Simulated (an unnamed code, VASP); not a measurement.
# CaF2 (Fluorite): VASP beside the unnamed code

Aim: how closely do two programs agree when they are given the same cell, functional and k mesh?

Calculated with the unnamed code; plane waves, with VASP 6.6.1 beside it; relaxation of cell and atoms at PBEsol and relaxation of cell and atoms at r2SCAN with rVV10.

## Step 1: Starting point

Symmetry: Fm-3m, No. 225, cubic system. Conventional cell: a = 5.462 Å, b = 5.462 Å, c = 5.462 Å, α = 90.00°, β = 90.00°, γ = 90.00°. Nearest to Ca lie 8 F at 2.37 Å. Nearest to F lie 4 Ca at 2.37 Å. Farther neighbours and most contacts between anions are not listed.

Structure file:

```cif
data_structure
_symmetry_space_group_name_H-M 'Fm-3m'
_symmetry_Int_Tables_number 225
_cell_length_a 5.4620
_cell_length_b 5.4620
_cell_length_c 5.4620
_cell_angle_alpha 90.000
_cell_angle_beta 90.000
_cell_angle_gamma 90.000
_cell_volume 162.95
loop_
_atom_site_label
_atom_site_type_symbol
_atom_site_symmetry_multiplicity
_atom_site_Wyckoff_symbol
_atom_site_fract_x
_atom_site_fract_y
_atom_site_fract_z
_atom_site_occupancy
Ca1 Ca 4 a 0.00000 0.00000 0.00000 1
F1 F 8 c 0.25000 0.25000 0.75000 1
```

## Step 2: VASP: relaxation of cell and atoms, PBEsol

The relaxed volume is the usual yardstick between codes: its relative difference is about their pressure difference at one cell divided by the bulk modulus.

Lines of VASP's logs that name or quote its potential files are left out.

INCAR reads:

```
SYSTEM = CaF2
PREC = Accurate
ENCUT = 520
EDIFF = 1E-06
NELM = 100
ISMEAR = 0
SIGMA = 0.03
LREAL = .FALSE.
ALGO = Normal
GGA = PS
NBANDS = 18
LORBIT = 11
LWAVE = .FALSE.
LCHARG = .FALSE.
KPAR = 2
IBRION = 2
NSW = 50
ISIF = 3
EDIFFG = -0.01
```

POSCAR reads:

```
CaF2
1.0
    0.0000000000      2.7310000000      2.7310000000
    2.7310000000      0.0000000000      2.7310000000
    2.7310000000      2.7310000000      0.0000000000
Ca F
1 2
Direct
    0.0000000000      0.0000000000      0.0000000000
    0.7500000000      0.7500000000      0.7500000000
    0.2500000000      0.2500000000      0.2500000000
```

KPOINTS reads:

```
Automatic mesh
0
Gamma
8 8 8
0 0 0
```

The projector-augmented-wave data sets are Ca_sv and F (PBE family, release 64).

Command:

```sh
$ mpirun -np 2 vasp_std
```

Numbers of over 12 decimals in the logs are rounded to 6 here.

The log of the run:

```text
[banner, memory and clock lines left out]
running    2 mpi-ranks, on    1 nodes
 distrk:  each k-point on    1 cores,    2 groups
 distr:  one band on    1 cores,    1 groups

 POSCAR found type information on POSCAR CaF
 POSCAR found :  2 types and       3 ions
|                                                                             |
|               ----> ADVICE to this user running VASP <----                  |
|                                                                             |
|     You enforced a specific xc type in the INCAR file but a different       |
|     [... a line on the potential file left out ...]
|     I HOPE YOU KNOW WHAT YOU ARE DOING!                                     |
|                                                                             |

 LDA part: xc-table for (Slater+PW92), standard interpolation
 POSCAR, INCAR and KPOINTS ok, starting setup
 FFT: planning ... GRIDC
 FFT: planning ... GRID_SOFT
 FFT: planning ... GRID
 WAVECAR not read
 entering main loop
       N       E                     dE             d eps       ncg     rms          rms(c)
DAV:   1     0.217005216166E+03    0.21701E+03   -0.13726E+04  1044   0.135E+03
DAV:   2    -0.784293710417E+01   -0.22485E+03   -0.21930E+03  1282   0.359E+02
DAV:   3    -0.186190299504E+02   -0.10776E+02   -0.10733E+02  1158   0.843E+01
DAV:   4    -0.189804703181E+02   -0.36144E+00   -0.36119E+00  1690   0.123E+01
DAV:   5    -0.189839299002E+02   -0.34596E-02   -0.34594E-02  1186   0.127E+00    0.739E+00
DAV:   6    -0.178962329019E+02    0.10877E+01   -0.48915E+00  1092   0.154E+01    0.306E+00
DAV:   7    -0.178847560046E+02    0.11477E-01   -0.13346E-01  1250   0.345E+00    0.166E+00
DAV:   8    -0.178942192240E+02   -0.94632E-02   -0.32326E-02  1296   0.203E+00    0.177E-01
DAV:   9    -0.178974588510E+02   -0.32396E-02   -0.75464E-03  1324   0.603E-01    0.140E-01
DAV:  10    -0.178981279553E+02   -0.66910E-03   -0.15033E-03  1120   0.323E-01    0.163E-02
DAV:  11    -0.178981366763E+02   -0.87210E-05   -0.45447E-05  1444   0.570E-02    0.666E-03
DAV:  12    -0.178981432218E+02   -0.65455E-05   -0.13909E-05  1188   0.255E-02    0.409E-03
DAV:  13    -0.178981429655E+02    0.25632E-06   -0.23030E-06  1182   0.117E-02
   1 F= -.17898143E+02 E0= -.17898143E+02  d E =-.178981E+02
 curvature:   0.00 expect dE= 0.000E+00 dE for cont linesearch  0.000E+00
 trial: gam= 0.00000 g(F)=  0.360E-47 g(S)=  0.796E-02 ort = 0.000E+00 (trialstep = 0.100E+01)
 search vector abs. value=  0.796E-02
 bond charge predicted
       N       E                     dE             d eps       ncg     rms          rms(c)
DAV:   1    -0.179890093904E+02   -0.90866E-01   -0.19296E+00  1204   0.131E+01    0.227E+00
DAV:   2    -0.179105529489E+02    0.78456E-01   -0.34709E-01  1104   0.455E+00    0.581E-01
DAV:   3    -0.179029012886E+02    0.76517E-02   -0.14916E-02  1502   0.141E+00    0.241E-01
DAV:   4    -0.179018539927E+02    0.10473E-02   -0.79616E-03  1600   0.659E-01    0.829E-02
DAV:   5    -0.179018737391E+02   -0.19746E-04   -0.11270E-04  1164   0.100E-01    0.808E-02
DAV:   6    -0.179020964166E+02   -0.22268E-03   -0.28225E-04  1756   0.929E-02    0.412E-02
DAV:   7    -0.179021216469E+02   -0.25230E-04   -0.53587E-05  1400   0.832E-02    0.166E-02
DAV:   8    -0.179021220432E+02   -0.39636E-06   -0.85764E-06  1412   0.277E-02
   2 F= -.17902122E+02 E0= -.17902122E+02  d E =-.397908E-02
 trial-energy change:   -0.003979  1 .order   -0.003732   -0.007959    0.000494
 step:   0.9499(harm=  0.9415)  dis= 0.00000  next Energy=   -17.902134 (dE=-0.399E-02)
 reached required accuracy - stopping structural energy minimisation
```

OUTCAR, selected parts (step 2):

```text
ion  position               nearest neighbor table
   1  0.000  0.000  0.000-   2 2.37   2 2.37   2 2.37   2 2.37   3 2.37   3 2.37   3 2.37   3 2.37

  LATTYP: Found a face centered cubic cell.
 ALAT       =     5.4620000000

 Subroutine GETGRP returns: Found 48 space group operations
 (whereof 48 operations were pure point group operations)

The static configuration has the point symmetry O_h .

 Found     29 irreducible k-points:

   k-points           NKPTS =     29   k-points in BZ     NKDIM =     29   number of bands    NBANDS=     18

   dimension x,y,z NGX =    30 NGY =   30 NGZ =   30
   dimension x,y,z NGXF=    60 NGYF=   60 NGZF=   60

   ENCUT  =  520.0 eV  38.22 Ry    6.18 a.u.   7.18  7.18  7.18*2*pi/ulx,y,z

   NELECT =      24.0000    total number of electrons

 k-points in reciprocal lattice and weights: Automatic mesh
   0.00000000  0.00000000  0.00000000       0.002
   0.12500000  0.00000000  0.00000000       0.016
   0.25000000  0.00000000  0.00000000       0.016
   0.37500000  0.00000000  0.00000000       0.016
   0.50000000  0.00000000  0.00000000       0.008
   0.12500000  0.12500000  0.00000000       0.012
   0.25000000  0.12500000  0.00000000       0.047
   0.37500000  0.12500000  0.00000000       0.047
   0.50000000  0.12500000  0.00000000       0.047
[...]
-0.37500000  0.50000000  0.12500000       0.023
  -0.25000000  0.50000000  0.25000000       0.012

 average (electrostatic) potential at core
       1 -45.4434       2 -76.6859       3 -76.6859

 E-fermi :  -0.7217

 k-point     1 :       0.0000    0.0000    0.0000
  band No.  band energies     occupation
    ...
      8      -3.1860      2.00000
      9      -3.1860      2.00000
     10      -1.2390      2.00000
     11      -1.2390      2.00000
     12      -1.2390      2.00000
     13       6.2284      0.00000
     14       8.2154      0.00000
     15       8.2154      0.00000
     16      10.4015      0.00000
     17      10.4015      0.00000
    ...

 k-point     2 :       0.1250    0.0000    0.0000
  band No.  band energies     occupation
    ...
      8      -3.1121      2.00000
      9      -3.0494      2.00000
     10      -1.4293      2.00000
     11      -1.3138      2.00000
     12      -1.3138      2.00000
     13       6.6361      0.00000
     14       8.2514      0.00000
     15       8.2514      0.00000
     16      10.2439      0.00000
     17      10.3584      0.00000
    ...

 k-point     3 :       0.2500    0.0000    0.0000
  band No.  band energies     occupation
    ...
      8      -2.9187      2.00000
      9      -2.7262      2.00000
     10      -1.8264      2.00000
     11      -1.5033      2.00000
     12      -1.5033      2.00000
     13       7.5544      0.00000
     14       8.3366      0.00000
     15       8.3366      0.00000
     16       9.9865      0.00000
     17      10.2546      0.00000
    ...

  Total        0.0252295      0.0252295      0.0252295     -0.0000000      0.0000000     -0.0000000
  in kB        1.0119568      1.0119568      1.0119568     -0.0000000      0.0000000     -0.0000000
  external PRESSURE =       1.0119568 kB  Pullay stress =       0.0000000 kB

  energy-cutoff  :      520.00
  volume of cell :       39.94
      direct lattice vectors                 reciprocal lattice vectors
    -0.000000000  2.713161958  2.713161958    -0.184286824  0.184286824  0.184286824
     2.713161958 -0.000000000  2.713161958     0.184286824 -0.184286824  0.184286824
     2.713161958  2.713161958  0.000000000     0.184286824  0.184286824 -0.184286824

 POSITION                                       TOTAL-FORCE (eV/Angst)
 -----------------------------------------------------------------------------------
     -0.00000      2.71316      2.71316        -0.000000     -0.000000     -0.000000
      4.06974      4.06974      4.06974         0.000000      0.000000      0.000000
      1.35658      1.35658      1.35658        -0.000000     -0.000000     -0.000000
 -----------------------------------------------------------------------------------
    total drift:                                0.000000      0.000000      0.000000

  FREE ENERGIE OF THE ION-ELECTRON SYSTEM (eV)
  ---------------------------------------------------
  free  energy   TOTEN  =       -17.9021220432 eV

  energy  without entropy=      -17.9021220432  energy(sigma->0) =      -17.90212204

 reached required accuracy - stopping structural energy minimisation

 total charge
# of ion       s       p       d       tot
------------------------------------------
    1        2.023   5.870   0.229   8.122
    2        1.730   4.378   0.000   6.109
    3        1.730   4.378   0.000   6.109
--------------------------------------------------
tot          5.483  14.627   0.229  20.339

[... 3 further parts left out ...]
```

CONTCAR:

```
CaF2
   1.00000000000000
    -0.0000000000000000    2.7131619580593012    2.7131619580593012
     2.7131619580593012   -0.0000000000000000    2.7131619580593012
     2.7131619580593012    2.7131619580593012    0.0000000000000000
  Ca              F
     1     2
Direct
     1.0000000000000000    0.0000000000000000    0.0000000000000000
     0.7500000000000000    0.7500000000000000    0.7500000000000000
     0.2500000000000000    0.2500000000000000    0.2500000000000000
```

The run keeps the 48 symmetry operations of its start, so it cannot find a distortion of lower symmetry.

## Step 3: unnamed code: relaxation of cell and atoms, PBEsol

The unnamed code runs on its default PAW (the set named soft_2) files.

The same cell, functional, mesh and smearing now go to the unnamed code, which takes its cutoff from its data sets.

input.yaml reads:

```yaml
crystal:
  lattice:
    - [0.0, 2.731, 2.731]
    - [2.731, 0.0, 2.731]
    - [2.731, 2.731, 0.0]
  atoms:
    - { symbol: Ca, position: [0.0, 0.0, 0.0] }
    - { symbol: F, position: [0.75, 0.75, 0.75] }
    - { symbol: F, position: [0.25, 0.25, 0.25] }
hamiltonian:
  xc: pbesol
  pseudopotentials: { kind: paw }
kpoints:
  mp_grid: { grid: [8, 8, 8] }
scf:
  occupations: { method: gaussian, width: 0.03 }
relax:
  f_tol: 0.01
  max_steps: 60
  cell: { stress_tol: 0.05 }
output:
  forces: true
  stress: true
```

Command:

```sh
$ dft run input.yaml --threads 4 --pin off --max-ram 9216MiB --backend cpu --events-out ev --progress --plain --runs-dir out
```

The log of the run:

```text
Engine: dft, aarch64-unknown-linux-gnu
Pseudopotentials: kind: paw
Pseudopotential: Ca, paw, valence charge 10, recommended cutoff 420 eV (normal), Ca.paw
Pseudopotential: F, paw, valence charge 7, recommended cutoff 420 eV (normal), F.paw
Functional definition: PBEsol
  exchange = pbesol_x
  correlation = pbesol_c
Crystal: 3 atoms, lattice volume = 40.738 Å³
Basis set: ecut = 420 eV, 821 PW (Γ), exchange–correlation on 54×54×54 points (8 copies of the dense FFT grid, shifted against one another)
Bands: 16, of which v1, the nominal top of the filled ones, is band 12 counted from 1 (11 counted from 0)
Symmetry: 48 space group operations
Space group: Fm-3m (ITA 225), of the structure as read, at distance tolerance 3.4e-5 Å
k-points: 29 of 512
Non-local potential: Ca, projectors of the file, l = 0: 3, l = 1: 2, l = 2: 2
Non-local potential: F, projectors of the file, l = 0: 2, l = 1: 2, l = 2: 1
PAW form: soft (Blöchl's): semilocal exchange-correlation on the pseudo side does not see the compensation charge
PAW frozen core: Ca, regenerated for the run's functional, and the local potential with it (the file was generated under x = pbe(κ = 0.804, μ = 0.219515), c = pbe(β = 0.066725))
PAW frozen core: F, regenerated for the run's functional, and the local potential with it (the file was generated under x = pbe(κ = 0.804, μ = 0.219515), c = pbe(β = 0.066725))
PAW one-centre angular grid: Ca, 110 points (default); XC on 64 Gauss nodes
PAW one-centre angular grid: F, 110 points (default); XC on 64 Gauss nodes
Initial density: superposition of atomic densities (neutral atoms: chi_scale 0, normalization atom), corrected by the library's trained network
Initial wavefunctions: pseudopotential atomic-orbital guess
Functional: x = pbesol(κ = 0.804, μ = 0.123457), c = pbesol(β = 0.046)
SCF iter   1: F=—  HF=-3400.897150 eV  |F-HF|=—  |Δ(HF+E_count)|=         —  Δρ=1.36e-2  dr2=4.70e-2  ethr=1.77e-3  ⟨swp⟩=7.0  Hψ=2879  notcnv=0
preconditioner: auto → none  [insulator: Δε(μ)=6.947 eV  Ē_g=18.213 eV  σ=0.030 eV  W_gap=1.00  n_scr=14 (ndim 8)  ℏωp=27.3 eV  f_vac=0.118  D(μ)=0.00/eV (n_scr^D=0)  ε∞_Penn≈3.2]
SCF iter   2: F=—  HF=-3400.884399 eV  |F-HF|=—  |Δ(HF+E_count)|=   1.28e-2  Δρ=5.95e-3  dr2=7.89e-3  ethr=1.96e-4  ⟨swp⟩=2.0  Hψ=1128  notcnv=0
SCF iter   3: F=—  HF=-3400.882003 eV  |F-HF|=—  |Δ(HF+E_count)|=   2.40e-3  Δρ=7.64e-4  dr2=1.64e-4  ethr=3.29e-5  ⟨swp⟩=2.0  Hψ=788  notcnv=0
SCF iter   4: F=—  HF=-3400.882025 eV  |F-HF|=—  |Δ(HF+E_count)|=   2.16e-5  Δρ=2.65e-4  dr2=8.20e-6  ethr=6.83e-7  ⟨swp⟩=2.8  Hψ=806  notcnv=0
SCF iter   5: F=—  HF=-3400.881883 eV  |F-HF|=—  |Δ(HF+E_count)|=   1.42e-4  Δρ=4.21e-5  dr2=5.32e-7  ethr=3.42e-8  ⟨swp⟩=2.0  Hψ=725  notcnv=0
SCF iter   6: F=-3400.881883 eV  HF=-3400.881883 eV  |F-HF|=2.24e-9  |Δ(HF+E_count)|=   4.25e-8  Δρ=5.52e-6  dr2=7.44e-9  ethr=4.17e-10  ⟨swp⟩=4.0  Hψ=1562  notcnv=0
SCF 1 converged in 6 iterations: F = -3400.881883 eV  dr2 = 7.44e-9
  greatest PAW one-centre occupation: 0.996 electrons in one spin orbital (limit 2), on the Ca atom at site 0 (counted from 0), in its partial waves of l = 0
relax step   1: F+E_penalty+E_count = -3400.88188330 eV  Δ(F+E_penalty+E_count) = +0.000e0 eV  max|allowed force component| = 5.782e-18 eV/Å  Δτ_max = 0.0000 Å  P = -1.876 GPa  Ω = 40.738 Å³  (6 SCF iters, dr2 threshold 1.00e-7 eV, accepted)
[...]
relax step   2: F+E_penalty+E_count = -3400.88980803 eV  Δ(F+E_penalty+E_count) = -7.925e-3 eV  max|allowed force component| = 3.161e-17 eV/Å  Δτ_max = 0.0000 Å  P = -0.223 GPa  Ω = 39.987 Å³  energy of the carried Pulay correction = +2.952e-3 eV  (6 SCF iters, dr2 threshold 3.00e-7 eV, accepted)
[...]
relax step   3: F+E_penalty+E_count = -3400.89026912 eV  Δ(F+E_penalty+E_count) = -4.611e-4 eV  max|allowed force component| = 4.549e-17 eV/Å  Δτ_max = 0.0000 Å  P = +0.007 GPa  Ω = 39.888 Å³  energy of the carried Pulay correction = +3.346e-3 eV  (4 SCF iters, dr2 threshold 1.24e-7 eV, accepted)
[...]
relax step   4: F+E_penalty+E_count = -3400.88741124 eV  Δ(F+E_penalty+E_count) = +2.858e-3 eV  max|allowed force component| = 4.472e-17 eV/Å  Δτ_max = 0.0000 Å  P = -0.153 GPa  Ω = 39.888 Å³  stress off target by 1.53e-1 GPa  SCF on the basis re-selected at this cell (its energy is not comparable with the rows above)  (6 SCF iters)
[...]
relax step   5: F+E_penalty+E_count = -3400.88770255 eV  Δ(F+E_penalty+E_count) = -2.913e-4 eV  max|allowed force component| = 3.739e-17 eV/Å  Δτ_max = 0.0000 Å  P = -0.003 GPa  Ω = 39.822 Å³  energy of the carried Pulay correction = +2.592e-4 eV  (4 SCF iters, dr2 threshold 5.83e-8 eV, accepted)
[...]
relax step   6: F+E_penalty+E_count = -3400.88735097 eV  Δ(F+E_penalty+E_count) = +3.516e-4 eV  max|allowed force component| = 3.277e-17 eV/Å  Δτ_max = 0.0000 Å  P = -0.012 GPa  Ω = 39.822 Å³  stress off target by 1.15e-2 GPa  SCF on the basis re-selected at this cell (its energy is not comparable with the rows above)  (5 SCF iters)
basis re-selected at this cell: Δ(F+E_penalty+E_count) = +3.516e-4 eV, ΔP = -0.009 GPa vs the last step (what re-selecting the basis moved, of the pressure what is left beyond the Pulay correction that the steps carried, after the strain that the cell walked since its last selection, with what the two solves' SCF thresholds leave and, on support functions, any second-order correction that the steps lacked; it is no m [...]
SCF converged after 5 iterations
Free energy (F): -3400.887351 eV
Harris-Foulkes:  -3400.887351 eV  (|F-HF|=2.09e-11)
Internal energy: -3400.887351 eV  (E = F + TS)
E sigma→0 (E₀):  -3400.887351 eV
Fermi energy:    7.055637 eV
--- Per-component energies (eV) ---
  E_band       = -182.192425
  E_kinetic    = 692.654505
  E_local      = -1766.900413  (includes V_loc(G=0)·N_el)
  E_nonlocal   = 211.945632
  E_hartree    = 626.089413
  E_xc         = -294.796607
  E_vxc        = -375.419805  (∫ρ·V_xc dr)
  E_paw        = -1224.271942  (= ΣΔE_a)
  E_vpaw       = -196.655163  (= ΣTr[D̂ρ^β])
  E_aug_tail   = 0.004047  (compensation charges beyond the density's cutoff)
  E_ewald      = -1645.815666
  E_core_change = 0.203680  (= ΣΔE_core)
  E_smearing   = -0.000000  (= −TS)
  E_closure    = -0.000000  (closes the sum)
  Σ components = -3400.887351   (vs F -3400.887351, Δ=0.00e0)
--- Forces (eV/Å), atoms counted from 1 ---
  atom   1  Ca    -0.00000000    -0.00000000    -0.00000000
  atom   2  F     -0.00000000    -0.00000000    -0.00000000
  atom   3  F      0.00000000     0.00000000     0.00000000
  max |Σ_I F_I| component: 9.25e-18 eV/Å
--- Stress (GPa, compression-positive) ---
       -0.011529       0.000000      -0.000000
        0.000000      -0.011529       0.000000
       -0.000000      -0.000000      -0.011529
  P = ⅓ Tr σ = -0.0115 GPa (-0.115 kbar)
--- Relaxed structure (4 steps of the walk, 4 accepted, 2 SCFs on fresh bases) ---
  F+E_penalty+E_count = -3400.88735097 eV   max|allowed force component| = 3.277e-17 eV/Å   (the final SCF, on the basis selected at the relaxed cell)
  cell:  # Å, volume = 39.8219 Å³
    - [0, 2.710382, 2.710382]
    - [2.710382, 0, 2.710382]
    - [2.710382, 2.710382, 0]
  atoms:
    - { symbol: Ca, position: [0, 0, 0] }
    - { symbol: F, position: [0.75, 0.75, 0.75] }
    - { symbol: F, position: [0.25, 0.25, 0.25] }
```

Run time: 2.6 s. Hardware: 4 threads of Arm Neoverse V1, shared host; peak memory 0.3 GiB.

## Step 4: Side by side

Known differences besides the PAW data sets themselves: both relaxations stop at a tolerance, which leaves soft axes loose, and VASP keeps its plane-wave basis; the cutoff is 420 eV in the unnamed code and 520 eV in VASP; the unnamed code makes its cores anew for this functional, VASP keeps those of its PBE data sets; VASP leaves aspherical gradient terms in its spheres out (LASPH is not set), the unnamed code keeps them; the unnamed code adds a Pulay correction to the stress that steers its cell, VASP none. Total energies have different zeros and are not compared.

Both answers:

| quantity | unnamed code | VASP | difference |
| --- | --- | --- | --- |
| volume (Å³) | 39.82 | 39.94 | -0.31 % |
| edge a after relaxation, in the typed setting (Å) | 3.833 | 3.837 | -0.10 % |

The walks stopped with -0.01 GPa left in the unnamed code and 0.10 GPa in VASP; each walk ends within a tolerance, so the volume difference is uncertain by about these residues over the bulk modulus, most in soft cells.

(Continued in part 2 of 2.)

[Lines on the potential files, build, host, timing and source positions are cut from VASP's logs without a mark.]

[Logs are printed without paths, hosts, clocks, repeated set-up lines and the standing remarks that a program may print on its own settings, such as how far it seeks lower states.]

[Hosts, paths, dates, database ids (printed as entryN), source tags and the programs' standing remarks are cut or masked in the printed files.]
